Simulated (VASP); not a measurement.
# AlN, spontaneous polarisation by Berry phases: which settings are enough?

AlN, P6_3mc (no. 186), 4 atoms in the cell. PBE, Berry-phase polarisation along a path; PAW potentials Al, N (PBE set). VASP 6.6.1.

Wanted: polarisation against the centrosymmetric parent within 0.01 C/m²; energy over the polar cell at the parent within 0.002 eV/atom.

Geometry: relaxed with this functional.

Polarisation against the centrosymmetric parent: it's counted from the planar hexagonal cell (step 0 of the path), so it is far larger than values against zinc blende.

The series start from Points on the path: 5; k mesh: 8x8x4; Plane-wave cutoff (eV): 520; SCF threshold (eV): 1e-6; Precision mode: Accurate. Each series keeps the choices made before it, and each single choice may use up half of a tolerance. Times cover all steps of a run.

## Points on the path

| Points on the path | Polarisation against the centrosymmetric parent (C/m²) | Energy over the polar cell at the parent (eV/atom) | Time (s) |
|---|---|---|---|
| 2 | 0.561 | 0.2567 | 16 |
| 3 | 1.329 | 0.2567 | 25 |
| 5 | 1.329 | 0.2567 | 43 |
| 9 (reference) | 1.329 | 0.2567 | 73 |

Chosen: 3, the loosest value from which every tighter one stays within half of the tolerance.

## k mesh

| k mesh | Polarisation against the centrosymmetric parent (C/m²) | Energy over the polar cell at the parent (eV/atom) | Time (s) |
|---|---|---|---|
| 4x4x2 | 1.332 | 0.2552 | 7.3 |
| 4x4x4 | 1.329 | 0.2539 | 9.6 |
| 6x6x4 | 1.329 | 0.2565 | 18 |
| 8x8x4 | 1.329 | 0.2567 | 25 |
| 10x10x6 | 1.329 | 0.2566 | 57 |
| 12x12x6 (reference) | 1.329 | 0.2566 | 91 |

Chosen: 6x6x4.

## Plane-wave cutoff (eV)

| Plane-wave cutoff (eV) | Polarisation against the centrosymmetric parent (C/m²) | Energy over the polar cell at the parent (eV/atom) | Time (s) |
|---|---|---|---|
| 320 | 1.329 | 0.2576 | 15 |
| 400 | 1.329 | 0.2583 | 18 |
| 460 | 1.329 | 0.2567 | 19 |
| 520 | 1.329 | 0.2565 | 18 |
| 640 (reference) | 1.329 | 0.2567 | 32 |

Chosen: 460.

## SCF threshold (eV)

| SCF threshold (eV) | Polarisation against the centrosymmetric parent (C/m²) | Energy over the polar cell at the parent (eV/atom) | Time (s) |
|---|---|---|---|
| 0.001 | 1.329 | 0.2567 | 14 |
| 0.0001 | 1.329 | 0.2567 | 17 |
| 1e-5 | 1.329 | 0.2567 | 19 |
| 1e-6 | 1.329 | 0.2567 | 19 |
| 1e-7 (reference) | 1.329 | 0.2567 | 22 |

Chosen: 0.001.

## Precision mode

| Precision mode | Polarisation against the centrosymmetric parent (C/m²) | Energy over the polar cell at the parent (eV/atom) | Time (s) |
|---|---|---|---|
| Accurate | 1.329 | 0.2567 | 14 |
| Normal | 1.329 | 0.2567 | 15 |
| Single | 1.329 | 0.2567 | 23 |

Chosen: Accurate; no other choice that stays within half of the tolerance saves 30 % of the time.

## All choices together

| Input | Polarisation against the centrosymmetric parent (C/m²) | Energy over the polar cell at the parent (eV/atom) | Time (s) |
|---|---|---|---|
| program defaults, k mesh 6x6x4 (naive) | no result | no result | 8.3 |
| chosen settings | 1.329 | 0.2567 | 14 |
| reference settings throughout | 1.329 | 0.2567 | 497 |

The tolerance is met.

## The input

INCAR:
```
PREC = Accurate
ENCUT = 460
EDIFF = 0.001
ISMEAR = 0
SIGMA = 0.02
LREAL = F
LASPH = T
ALGO = Normal
NELM = 120
LWAVE = F
LCHARG = F
GGA = PE
LCALCPOL = T
DIPOL = 0.127 0.213 0.319
KPAR = 1
```

KPOINTS:
```
Automatic mesh
0
Gamma
  6 6 4
  0 0 0
```

POSCAR.step1:
```
AlN
 1.0000000000000000
     3.1281816420933954    0.0000000000000000    0.0000000000000000
    -1.5640908210466977    2.7090847697243223    0.0000000000000000
     0.0000000000000000    0.0000000000000000    5.0152113469840156
 Al  N
   2   2
Direct
  0.6666666667000030  0.3333333332999970  0.4400000000000013
  0.3333333332999970  0.6666666667000030  0.9400000000000013
  0.6666666667000030  0.3333333332999970  0.9400000000000013
  0.3333333332999970  0.6666666667000030  0.4400000000000013
```

POSCAR.step2:
```
AlN
 1.0000000000000000
     3.1281816420933954    0.0000000000000000    0.0000000000000000
    -1.5640908210466977    2.7090847697243223    0.0000000000000000
     0.0000000000000000    0.0000000000000000    5.0152113469840156
 Al  N
   2   2
Direct
  0.6666666667000030  0.3333333332999970  0.4696191781055719
  0.3333333332999970  0.6666666667000030  0.9696191781055719
  0.6666666667000030  0.3333333332999970  0.9103808218944307
  0.3333333332999970  0.6666666667000030  0.4103808218944308
```

POSCAR.step3:
```
AlN
 1.0000000000000000
     3.1281816420933954    0.0000000000000000    0.0000000000000000
    -1.5640908210466977    2.7090847697243223    0.0000000000000000
     0.0000000000000000    0.0000000000000000    5.0152113469840156
 Al  N
   2   2
Direct
  0.6666666667000030  0.3333333332999970  0.4992383562111424
  0.3333333332999970  0.6666666667000030  0.9992383562111423
  0.6666666667000030  0.3333333332999970  0.8807616437888601
  0.3333333332999970  0.6666666667000030  0.3807616437888602
```

Commands (each step's output is kept before the next begins):
```
cat potpaw_PBE.64/Al/POTCAR potpaw_PBE.64/N/POTCAR > POTCAR
cp POSCAR.step1 POSCAR
mpirun -np 4 vasp_std > vasp.out
rm WAVECAR CHG
cp POSCAR.step2 POSCAR
mpirun -np 4 vasp_std > vasp.out
rm WAVECAR CHG
cp POSCAR.step3 POSCAR
mpirun -np 4 vasp_std > vasp.out
```

Limits: two points leave the branch of the polarisation undecided; differences of forces, stresses or dipoles magnify SCF noise, so a threshold of 1e-7 eV is safer than a looser one that happens to pass; the cell was relaxed beforehand at a higher cutoff and on a dense mesh; whether these settings would do for relaxing it wasn't tried.

The chosen input took VASP 6.6.1 14 s on 4 cores (Intel Xeon Platinum 8259CL @ 2.50GHz (Skylake/Cascade Lake)), a shared host.

## An input that fails: wide smearing, so the filled bands are not separate

VASP's message: The calculation of the macroscopic polarization by means of the Berry-phase expressions (LCALCPOL=.TRUE.) requires your system to be insulating. This does not seem to be the case. VASP will skip this part of your ….

Changes against the starting input:
```
(all steps)
- ISMEAR = 0
- SIGMA = 0.02
+ ISMEAR = -1
+ SIGMA = 1.0
```
